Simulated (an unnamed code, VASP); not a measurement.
# C212N3 in two plane-wave programs, part 2 of 2

One calculation is typed for both programs; each brings its own data sets. How far apart do they land? The cell is taken from a series of runs on this material, whose earlier steps may have relaxed, scaled, displaced or heated it; both programs get it as it stands.

VASP 6.6.1 and the unnamed code.

So far: The starting structure; the unnamed code: single point, LDA.

**3. VASP: single point, LDA**

Level of this step: LDA, spin-polarised from a ferromagnetic start; plane waves and PAW (C, N) (VASP).

The same cell, functional (in two slightly different forms), mesh and smearing now go to VASP, with its own data sets.

Lines of VASP's logs that name or quote its potential files are left out.

File INCAR:

```
SYSTEM = C212N3
PREC = Accurate
ENCUT = 520
EDIFF = 1E-06
NELM = 200
ISMEAR = -1
SIGMA = 0.01
LREAL = Auto
ALGO = Normal
GGA = CA
NBANDS = 582
ISPIN = 2
MAGMOM = 0 0 0 0 0 0 0 0 0 0 0 0 0 0 0 0 0 -0 -0 0 0 0 0 0 0 0 0 0 0 0 0 0 -0 -0 0 -0 0 0 0 0 -0 -0 -0 -0 0 0 0 0 -0 0 -0 0 0 0 0 0 -0 -0 -0 -0 0 0 0 0 -0 -0 -0 0 0 0 0 0 0 0 0 0 0 0 0 0 -0 0 -0 -0 0 0 0 0 -0 -0 -0 -0 0 0 0 0 0 -0 -0 -0 0 0 0 0 0 0 0 0.3 -0 -0 -0 -0 0 0 0 0 -0 -0 -0 -0 0 0 0 0 -0 -0 -0 -0 0 0 0 0 -0 -0 -0 0 0 0 0.03 0 -0 -0 0 0 0 0 0 0 -0 -0 -0 -0 0 0 0 0 -0 -0 -0 0 0 0 0 0 -0 -0 -0 -0 0 0 0 0 -0 -0 -0 -0 0 0 0 0 -0 -0 -0 0 0 0.03 0 0 -0 -0 -0 0 0 0 0 0 -0 -0 -0 0 0.03 0 0 0 -0 -0 -0 0 0 0 0 0 0.02 0.02 0.02
LORBIT = 11
LWAVE = .FALSE.
LCHARG = .FALSE.
ISIF = 2
NUPDOWN = 1
LASPH = .TRUE.
GGA_COMPAT = .FALSE.
```

File POSCAR:

```
C212N3
1.0
   10.5952089393      0.0000000000      0.0000000000
    0.0000000000     10.5952089393      0.0000000000
    0.0000000000      0.0000000000     10.5952089393
C N
212 3
Direct
    0.0001100000      0.9999300000      0.1666000000
    0.0001100000      0.1665600000      0.9999700000
[... 13 atom lines left out ...]
    0.2495400000      0.2493500000      0.5836600000
[... 15 atom lines left out ...]
    0.2495500000      0.5836100000      0.2494000000
[... 2 atom lines left out ...]
    0.1684000000      0.3341400000      0.3341800000
    0.1670800000      0.5000100000      0.5000600000
[... 2 atom lines left out ...]
    0.2526100000      0.4185600000      0.4186100000
    0.2521500000      0.5816500000      0.5817000000
[... 6 atom lines left out ...]
    0.2490600000      0.4163100000      0.7509700000
[... 15 atom lines left out ...]
    0.2490600000      0.7509200000      0.4163600000
[... 16 atom lines left out ...]
    0.5838000000      0.2493500000      0.2493900000
[... 3 atom lines left out ...]
    0.5002000000      0.1668900000      0.5000500000
[... 1 atom line left out ...]
    0.4187600000      0.2524200000      0.4186100000
[... 1 atom line left out ...]
    0.5818400000      0.2519600000      0.5817000000
[... 5 atom lines left out ...]
    0.4165000000      0.2488700000      0.7509700000
[... 2 atom lines left out ...]
    0.3343300000      0.3341400000      0.1682600000
[... 2 atom lines left out ...]
    0.5002100000      0.5000100000      0.1669400000
    0.4187600000      0.4185700000      0.2524600000
[... 2 atom lines left out ...]
    0.5818400000      0.5816500000      0.2520000000
    0.3350700000      0.3348800000      0.5038100000
    0.3350700000      0.5037600000      0.3349200000
    0.5039600000      0.3348800000      0.3349300000
    0.5904700000      0.5902800000      0.5903200000
[... 1 atom line left out ...]
    0.3341700000      0.4964300000      0.6661700000
    0.4966300000      0.3339700000      0.6661700000
    0.4999500000      0.4997600000      0.8330200000
[... 1 atom line left out ...]
    0.4171700000      0.5818200000      0.7488000000
    0.5820200000      0.4169800000      0.7488100000
[... 5 atom lines left out ...]
    0.4165000000      0.7509200000      0.2489200000
[... 3 atom lines left out ...]
    0.3341600000      0.6661200000      0.4964800000
[... 1 atom line left out ...]
    0.4966300000      0.6661200000      0.3340100000
    0.4999500000      0.8329800000      0.4998000000
    0.4171700000      0.7487600000      0.5818700000
[... 1 atom line left out ...]
    0.5820200000      0.7487600000      0.4170300000
[... 3 atom lines left out ...]
    0.5001900000      0.6652000000      0.6652500000
[... 18 atom lines left out ...]
    0.7511100000      0.2488700000      0.4163500000
[... 14 atom lines left out ...]
    0.7511100000      0.4163100000      0.2489200000
[... 3 atom lines left out ...]
    0.6663200000      0.3339700000      0.4964800000
    0.6663200000      0.4964400000      0.3340200000
[... 1 atom line left out ...]
    0.8331700000      0.4997600000      0.4998100000
    0.7489500000      0.4169800000      0.5818700000
    0.7489500000      0.5818200000      0.4170300000
[... 3 atom lines left out ...]
    0.6653900000      0.5000000000      0.6652400000
[... 14 atom lines left out ...]
    0.6653900000      0.6652000000      0.5000500000
[... 15 atom lines left out ...]
    0.4108200000      0.4106300000      0.5909100000
    0.4108300000      0.5908600000      0.4106900000
    0.5910400000      0.4106400000      0.4106900000
```

File KPOINTS:

```
Automatic mesh
0
Gamma
1 1 1
0 0 0
```

The projector-augmented-wave data sets are C and N (LDA family, release 64).

The run is started by

```sh
export OMP_NUM_THREADS=3
mpirun -np 1 vasp_gam
```

Numbers of over 12 decimals in the logs are rounded to 6 here.

The program printed:

```text
[banner, memory and clock lines left out]
running    1 mpi-ranks, on    1 nodes
[...]
Offloading initialized ...    1 GPUs detected
[...]
LDA part: xc-table for (Slater(with rela. corr.)+CA(PZ))
 , standard interpolation
 POSCAR, INCAR and KPOINTS ok, starting setup
[...]
entering main loop
       N       E                     dE             d eps       ncg     rms          rms(c)
DAV:   1     0.601181466700E+04    0.60118E+04   -0.52870E+05  2328   0.155E+03
DAV:   2    -0.166746021336E+04   -0.76793E+04   -0.71901E+04  3052   0.357E+02
DAV:   3    -0.224593892011E+04   -0.57848E+03   -0.57177E+03  2904   0.938E+01
DAV:   4    -0.226037287304E+04   -0.14434E+02   -0.14351E+02  2896   0.159E+01
[...]
DAV:  13    -0.216757340929E+04   -0.14437E-04   -0.10432E-04  2864   0.126E-02    0.315E-02
DAV:  14    -0.216757341321E+04   -0.39199E-05   -0.22542E-05  2872   0.655E-03    0.931E-03
DAV:  15    -0.216757341293E+04    0.27527E-06   -0.30881E-06  2344   0.261E-03
   1 F= -.21675734E+04 E0= -.21675734E+04  d E =-.133968E-13  mag=     1.0000
```

Hardware: 1 × NVIDIA H100 80GB HBM3 (shared with other runs) with 1 MPI rank × 3 threads of AMD EPYC 7R13 (Zen 3), shared host.

Parts of OUTCAR (step 3):

```text
 magnetization (x)
# of ion       s       p       d       tot
------------------------------------------
    1       -0.000   0.000   0.000   0.000
    2       -0.000   0.000   0.000   0.000
    3       -0.000   0.000   0.000   0.000
    4        0.000   0.000   0.000   0.000
    5        0.000   0.000   0.000   0.000
    6        0.000   0.000   0.000   0.000
[...]
213        0.003   0.019   0.000   0.022
  214        0.003   0.019   0.000   0.022
  215        0.003   0.019   0.000   0.022
--------------------------------------------------
tot          0.062   0.572   0.000   0.635
```

The run ends at a pressure of 1.28 GPa, with forces up to 0.052 eV/Å.

**4. Side by side**

Known differences besides the potentials themselves: VASP starts from the moments at which the unnamed code ended; the two LDA forms differ slightly; the cutoff is 420 eV in the unnamed code and 520 eV in VASP (PREC = Accurate, projectors in real space); VASP's log shows a relativistic correction to its local exchange, the unnamed code's none; site moments are counted in spheres of each program's own size. Total energies have different zeros and are not compared.

Compared:

| quantity | unnamed code | VASP | difference |
| --- | --- | --- | --- |
| total moment, fixed by the input (μB) | 1.00 | 1.00 | 0.00 |
| moment on C108 (μB) | 0.30 | 0.39 | -0.10 |

The largest component of a force difference here is 42 meV/Å.

**5. Outcome**

| Quantity | Value |
| --- | --- |
| difference in moment on C108 (single point, LDA) | -0.095 μB |
| r.m.s. force difference (single point, LDA) | 7.2 meV/Å |

The r.m.s. force difference is 7.2 meV/Å (single point, LDA), within the 12 meV/Å picked in this series as the mark of a large difference. Such differences can come from data sets, numerical settings and the points named under the comparisons, not from the functional's error against experiment.

[Lines on the potential files, build, host, timing and source positions are cut from VASP's logs without a mark.]

[Logs are printed without paths, hosts, clocks, repeated set-up lines and the standing remarks that a program may print on its own settings, such as how far it seeks lower states.]

[Hosts, paths, dates, database ids (printed as entryN), source tags and the programs' standing remarks are cut or masked in the printed files.]

[VASP runs that did not converge can be left out without a line of their own.]
